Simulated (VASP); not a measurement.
# LuSi2Ru2 (I4/mmm) in VASP: single point with r2SCAN

Aim: the single point of LuSi2Ru2 with r2SCAN.

All numbers are computed with VASP 6.6.1; they aren't measurements. Logs are shortened: lines on timing, memory, paths and dates and some standing lists are left out, and cuts for length are marked.

## 1. The cell of the first run

The structure is tetragonal, space group I4/mmm (No. 139). Conventional cell: a = 4.104 Å, b = 4.104 Å, c = 9.344 Å, α = 90.00°, β = 90.00°, γ = 90.00°. Within 4.2 Å of Lu (site symmetry 4/mmm) lie 8 Ru at 3.11 Å and 10 Si at 3.12 to 3.53 Å and 4 Lu at 4.10 Å. Si (site symmetry 4mm) has 1 Si at 2.28 Å and 4 Ru at 2.37 Å and 4 Lu at 3.12 Å within 3.2 Å. Ru (site symmetry -4m2) has 4 Si at 2.37 Å and 4 Ru at 2.90 Å and 4 Lu at 3.11 Å within 3.2 Å.

## 2. Single point, r2SCAN

The input, POSCAR:

```
LuSi2Ru2
1.0
   -2.0518268000      2.0518268000      4.6719655100
    2.0518268000     -2.0518268000      4.6719655100
    2.0518268000      2.0518268000     -4.6719655100
Lu Si Ru
1 2 2
Direct
    0.0000000000      0.0000000000      0.0000000000
    0.3780000000      0.3780000000      0.0000000000
    0.6220000000      0.6220000000      0.0000000000
    0.7500000000      0.2500000000      0.5000000000
    0.2500000000      0.7500000000      0.5000000000
```

The input, INCAR.step1:

```
SYSTEM = LuSi2Ru2
  PREC = Accurate
  ENCUT = 520
  ISMEAR = 1
  SIGMA = 0.0303
  LREAL = .False.
  LASPH = .True.
  NELM = 100
  NBANDS = 38
  GGA = PE
  ALGO = Normal
  EDIFF = 1E-4
  LWAVE = .True.
  LCHARG = .False.
```

The input, INCAR.step2:

```
SYSTEM = LuSi2Ru2
  PREC = Accurate
  ENCUT = 520
  EDIFF = 1E-6
  ISMEAR = 1
  SIGMA = 0.0303
  LREAL = .False.
  LASPH = .True.
  NELM = 100
  ALGO = Normal
  ISIF = 2
  LWAVE = .False.
  LCHARG = .True.
  METAGGA = R2SCAN
  LMIXTAU = .True.
  LELF = .True.
  LVHAR = .True.
  NBANDS = 38
  ISTART = 1
```

The input, KPOINTS:

```
Automatic mesh
0
Gamma
  9 9 9
  0 0 0
```

Potentials or basis: VASP PAW PBE potentials, release 64 (Lu, Si, Ru_pv).

Launch:

```
$ cat potpaw_PBE.64/Lu/POTCAR potpaw_PBE.64/Si/POTCAR potpaw_PBE.64/Ru_pv/POTCAR > POTCAR
$ cp INCAR.step1 INCAR
$ mpirun -np 1 vasp_std > vasp.out
$ cp INCAR.step2 INCAR
$ mpirun -np 1 vasp_std > vasp.out
```

OUTCAR:

```text
SYSTEM = LuSi2Ru2
   PREC = Accurate
   ENCUT = 520
   EDIFF = 1E-6
   ISMEAR = 1
   LREAL = .False.
   LASPH = .True.
   NELM = 100
   ISIF = 2
   METAGGA = R2SCAN
   ISTART = 1

 ion  position               nearest neighbor table
   1  0.000  0.000  0.000-   4 3.11   5 3.11   4 3.11   5 3.11   4 3.11   5 3.11   4 3.11   5 3.11
                             3 3.12   3 3.12   2 3.12   2 3.12   3 3.12   2 3.12   3 3.12   2 3.12
   2  0.378  0.378  0.000-   3 2.28   4 2.37   5 2.37   5 2.37   4 2.37   1 3.12   1 3.12   1 3.12
                             1 3.12
   3  0.622  0.622  0.000-   2 2.28   4 2.37   5 2.37   4 2.37   5 2.37   1 3.12   1 3.12   1 3.12
                             1 3.12
   4  0.750  0.250  0.500-   2 2.37   3 2.37   2 2.37   3 2.37   5 2.90   5 2.90   5 2.90   5 2.90
                             1 3.11   1 3.11   1 3.11   1 3.11
   5  0.250  0.750  0.500-   2 2.37   3 2.37   2 2.37   3 2.37   4 2.90   4 2.90   4 2.90   4 2.90
                             1 3.11   1 3.11   1 3.11   1 3.11

  LATTYP: Found a body centered tetragonal cell.
 ALAT       =     4.1036536000
 C/A-ratio  =     2.2769785003

  Lattice vectors:

 A1 = (  -2.0518268000,   2.0518268000,   4.6719655100)
 A2 = (   2.0518268000,  -2.0518268000,   4.6719655100)
 A3 = (   2.0518268000,   2.0518268000,  -4.6719655100)

Analysis of symmetry for initial positions (statically):
=====================================================================
 Subroutine PRICEL returns:
 Original cell was already a primitive cell.

 Routine SETGRP: Setting up the symmetry group for a
 body centered tetragonal supercell.

 Subroutine GETGRP returns: Found 16 space group operations
 (whereof 16 operations were pure point group operations)
 out of a pool of 16 trial point group operations.

The static configuration has the point symmetry D_4h.

Analysis of symmetry for dynamics (positions and initial velocities):
=====================================================================
 Subroutine PRICEL returns:
 Original cell was already a primitive cell.

 Routine SETGRP: Setting up the symmetry group for a
 body centered tetragonal supercell.

 Subroutine GETGRP returns: Found 16 space group operations
 (whereof 16 operations were pure point group operations)
 out of a pool of 16 trial point group operations.

The dynamic configuration has the point symmetry D_4h.

 Subroutine INISYM returns: Found 16 space group operations
 (whereof 16 operations are pure point group operations),
 and found     1 'primitive' translations

----------------------------------------------------------------------------------------

                                     Primitive cell

  volume of cell :      78.6758

  direct lattice vectors                    reciprocal lattice vectors
    -2.051826800  2.051826800  4.671965510     0.000000000  0.243685286  0.107021338
     2.051826800 -2.051826800  4.671965510     0.243685286  0.000000000  0.107021338
     2.051826800  2.051826800 -4.671965510     0.243685286  0.243685286  0.000000000

  length of vectors
     5.499749827  5.499749827  5.499749827     0.266150494  0.266150494  0.344623036

  position of ions in fractional coordinates (direct lattice)
     0.000000000  0.000000000  0.000000000
     0.378000000  0.378000000  0.000000000
     0.622000000  0.622000000  0.000000000
     0.750000000  0.250000000  0.500000000
     0.250000000  0.750000000  0.500000000

  ion indices of the primitive-cell ions
   primitive index   ion index
                 1           1
                 2           2
                 3           3
                 4           4
                 5           5

----------------------------------------------------------------------------------------

 KPOINTS: Automatic mesh

Automatic generation of k-mesh.
 Grid dimensions read from file:
 generate k-points for:    9    9    9

 Generating k-lattice:

  Cartesian coordinates                     Fractional coordinates (reciprocal lattice)
     0.000000000  0.027076143  0.011891260     0.111111111  0.000000000  0.000000000
     0.027076143  0.000000000  0.011891260     0.000000000  0.111111111  0.000000000
     0.027076143  0.027076143  0.000000000     0.000000000  0.000000000  0.111111111

  Length of vectors
     0.029572277  0.029572277  0.038291448

  Shift w.r.t. Gamma in fractional coordinates (k-lattice)
     0.000000000  0.000000000  0.000000000

 Subroutine IBZKPT returns following result:
 ===========================================

 Found     75 irreducible k-points:

 Following reciprocal coordinates:
            Coordinates               Weight
  0.000000  0.000000  0.000000      1.000000
  0.111111 -0.000000  0.000000      8.000000
  0.222222  0.000000 -0.000000      8.000000
  0.333333 -0.000000  0.000000      8.000000
  0.444444  0.000000 -0.000000      8.000000
  0.111111  0.111111  0.000000      8.000000
[... 16 lines left out ...]
 -0.333333  0.333333  0.000000      4.000000
  0.444444  0.444444  0.000000      8.000000
 [... further k-points ...]
   k-points           NKPTS =     75   k-points in BZ     NKDIM =     75   number of bands    NBANDS=     38
   number of dos      NEDOS =    301   number of ions     NIONS =      5
   total plane-waves  NPLWV =  74088
   dimension x,y,z NGX =    42 NGY =   42 NGZ =   42
   dimension x,y,z NGXF=    84 NGYF=   84 NGZF=   84
   ions per type =               1   2   2
   NGX,Y,Z   is equivalent  to a cutoff of  12.70, 12.70, 12.70 a.u.
   NGXF,Y,Z  is equivalent  to a cutoff of  25.39, 25.39, 25.39 a.u.
 SYSTEM =  LuSi2Ru2
   PREC   = accura    normal or accurate (medium, high low for compatibility)
   ISTART =      1    job   : 0-new  1-cont  2-samecut
   ICHARG =      0    charge: 1-file 2-atom 10-const
   ISPIN  =      1    spin polarized calculation?
   LNONCOLLINEAR =      F non collinear calculations
   LSORBIT =      F    spin-orbit coupling
   LASPH  =      T    aspherical Exc in radial PAW
   ENCUT  =  520.0 eV  38.22 Ry    6.18 a.u.  10.23 10.23 10.23*2*pi/ulx,y,z
   NELM   =    100;   NELMIN=  2; NELMDL=  0     # of ELM steps
   EDIFF  = 0.1E-05   stopping-criterion for ELM
   LREAL  =      F    real-space projection
   EDIFFG = 0.1E-04   stopping-criterion for IOM
   NSW    =      0    number of steps for IOM
   IBRION =     -1    ionic relax: 0-MD 1-quasi-New 2-CG
   NFREE  =      0    steps in history (QN), initial steepest desc. (CG)
   ISIF   =      2    stress and relaxation
   ISYM   =      2    0-nonsym 1-usesym 2-fastsym
   POTIM  = 0.5000    time-step for ionic-motion
   TEBEG  =    0.0;   TEEND  =   0.0 temperature during run
   PSTRESS=    0.0 pullay stress
   NELECT =      61.0000    total number of electrons
   NUPDOWN=      -1.0000    fix difference up-down
   EMIN   =  10.00;   EMAX   =-10.00  energy-range for DOS
   EFERMI =   0.00;   METHOD = LEGACY
   ISMEAR =     1;   SIGMA  =   0.03  broadening in eV -4-tet -1-fermi 0-gaus
   EFERMI_NEDOS =   21; number of points for ismear=-14 and -15
   IALGO  =     38    algorithm
   IMIX   =      4    mixing-type and parameters
     AMIX     =   0.40;   BMIX     =  1.00
     AMIX_MAG =   1.60;   BMIX_MAG =  1.00
  volume/ion in A,a.u.               =      15.74       106.19
  Fermi-wavevector in a.u.,A,eV,Ry     =   1.503965  2.842082 30.775170  2.261911
  Thomas-Fermi vector in A             =   2.615007
   LORBIT       =      0    0 simple, 1 ext, 2 COOP (PROOUT), +10 PAW based schemes
   METAGGA = R2SCAN    functional components
   LHFCALC =     F    Hartree Fock is set to
   AEXX    =    0.0000 exact exchange contribution
   IVDW    =     0    specifies the selected vdW correction
   LEPSILON=     F    determine dielectric tensor
   LRPA    =     F    only Hartree local field effects (RPA)
 non-spin polarized calculation
 Methfessel and Paxton  Order N= 1 SIGMA  =   0.03
  energy-cutoff  :      520.00
  volume of cell :       78.68
 maximum number of plane-waves:      2133
 NGX is ok and might be reduce to    42
   NGX = 21   NGY = 21   NGZ = 21

 number of electron      60.9999994 magnetization

 Free energy of the ion-electron system (eV)
  ---------------------------------------------------
  ext. energy  EPLUGINS =         0.00000000
  ---------------------------------------------------
  free energy    TOTEN  =      -110.97772884 eV

  energy without entropy =     -110.97780275  energy(sigma->0) =     -110.97775348

 E-fermi :   8.5058     XC(G=0): -13.2752

 val. band max:        8.4403004985   @ k =  -0.2222  -0.2222   0.2222
 cond. band min:       8.5137885801   @ k =   0.3333   0.1111   0.0000
 fundamental gap:      0.0734880816
 Fermi energy:         8.5058478228

 k-point     1 :       0.0000    0.0000    0.0000
  band No.  band energies     occupation
      1     -49.2394      2.00000
      2     -35.1203      2.00000
      3     -35.1203      2.00000
      4     -34.9237      2.00000
      5     -34.8544      2.00000
      6     -34.8491      2.00000
[... 30 lines left out ...]
     37      13.2027      0.00000
     38      13.4819      0.00000

 k-point     2 :       0.1111   -0.0000    0.0000
  band No.  band energies     occupation
      1     -49.2393      2.00000
      2     -35.1130      2.00000
      3     -35.1122      2.00000
      4     -34.9214      2.00000
      5     -34.8586      2.00000
      6     -34.8574      2.00000
[... 30 lines left out ...]
     37      13.6965      0.00000
     38      13.7731      0.00000

 k-point     3 :       0.2222    0.0000   -0.0000
  band No.  band energies     occupation
      1     -49.2391      2.00000
      2     -35.0921      2.00000
      3     -35.0889      2.00000
      4     -34.9150      2.00000
      5     -34.8844      2.00000
      6     -34.8812      2.00000
[... 30 lines left out ...]
     37      14.2109      0.00000
     38      14.4477      0.00000

 k-point     4 :       0.3333   -0.0000    0.0000
  band No.  band energies     occupation
      1     -49.2389      2.00000
      2     -35.0589      2.00000
      3     -35.0532      2.00000
      4     -34.9234      2.00000
      5     -34.9176      2.00000
      6     -34.9054      2.00000
[... 30 lines left out ...]
     37      14.4153      0.00000
     38      14.6099      0.00000
[... 703 lines left out ...]
      4     -34.8901      2.00000
      5     -34.8851      2.00000
      6     -34.8568      2.00000
[... 30 lines left out ...]
     37      13.7669      0.00000
     38      14.4499      0.00000

 k-point    23 :      -0.3333    0.3333    0.0000
  band No.  band energies     occupation
      1     -49.2382      2.00000
      2     -35.1518      2.00000
      3     -35.0847      2.00000
      4     -34.8963      2.00000
      5     -34.8960      2.00000
      6     -34.8797      2.00000
[... 30 lines left out ...]
     37      13.7873      0.00000
     38      14.7139      0.00000

 k-point    24 :       0.4444    0.4444    0.0000
  band No.  band energies     occupation
      1     -49.2379      2.00000
      2     -35.1604      2.00000
      3     -35.1531      2.00000
      4     -34.8890      2.00000
      5     -34.8857      2.00000
      6     -34.8295      2.00000
[... 30 lines left out ...]
     37      13.7734      0.00000
     38      14.1302      0.00000

 [... further k-points ...]

------------------------ aborting loop because EDIFF is reached ----------------------------------------

  FORCE on cell =-STRESS in cart. coord.  units (eV):
  Direction    XX          YY          ZZ          XY          YZ          ZX
  --------------------------------------------------------------------------------------
  -------------------------------------------------------------------------------------
  Total        0.8308078      0.8308078      2.5259515      0.0000000     -0.0000000      0.0000000
  in kB       16.9188232     16.9188232     51.4392443      0.0000000     -0.0000000      0.0000000
  external PRESSURE =      28.4256302 kB  Pullay stress =       0.0000000 kB

 VOLUME and BASIS-vectors are now :
 -----------------------------------------------------------------------------
  energy-cutoff  :      520.00
  volume of cell :       78.68
      direct lattice vectors                 reciprocal lattice vectors
    -2.051826800  2.051826800  4.671965510     0.000000000  0.243685286  0.107021338
     2.051826800 -2.051826800  4.671965510     0.243685286  0.000000000  0.107021338
     2.051826800  2.051826800 -4.671965510     0.243685286  0.243685286  0.000000000

 POSITION                                       TOTAL-FORCE (eV/Angst)
 -----------------------------------------------------------------------------------
      0.00000      0.00000      0.00000         0.000000      0.000000      0.000000
      0.00000      0.00000      3.53201        -0.000000     -0.000000     -1.675514
      0.00000      0.00000      5.81193        -0.000000     -0.000000      1.675514
      0.00000      2.05183      2.33598         0.000000      0.000000      0.000000
      2.05183      0.00000      2.33598         0.000000      0.000000      0.000000
 -----------------------------------------------------------------------------------
    total drift:                               -0.000000     -0.000000      0.000000

  FREE ENERGIE OF THE ION-ELECTRON SYSTEM (eV)
  ---------------------------------------------------
  free  energy   TOTEN  =      -110.9777288373 eV

  energy  without entropy=     -110.9778027510  energy(sigma->0) =     -110.97775348
```

It took 28 min on 1 thread of Intel Xeon Platinum 8259CL at 2.50GHz (Skylake/Cascade Lake), shared host; peak memory 0.45 GiB.

What came out:

| Item | Value |
| --- | --- |
| Free energy | -110.9777 eV |
| Pressure | 2.8 GPa |
| Largest force | 1.676 eV/Å |
| Band gap on the k mesh | zero (an odd number of electrons rules out a gap without spin polarisation) |

Forces in eV/Å, atoms in the order of the input:
```
Lu   0.000  0.000  0.000
Si   0.000  0.000 -1.676
Si   0.000  0.000  1.676
Ru   0.000  0.000  0.000
Ru   0.000  0.000  0.000
```

Stress tensor (GPa, compression positive):
```
1.69 0.00 0.00
0.00 1.69 0.00
0.00 0.00 5.14
```

Caveat: the PAW data sets were made with another functional, which shifts forces and pressure a little; spin-orbit coupling is left out, which moves the levels of the heavy elements.

The gap in the log of VASP goes by the Fermi energy; the results here count the filled bands.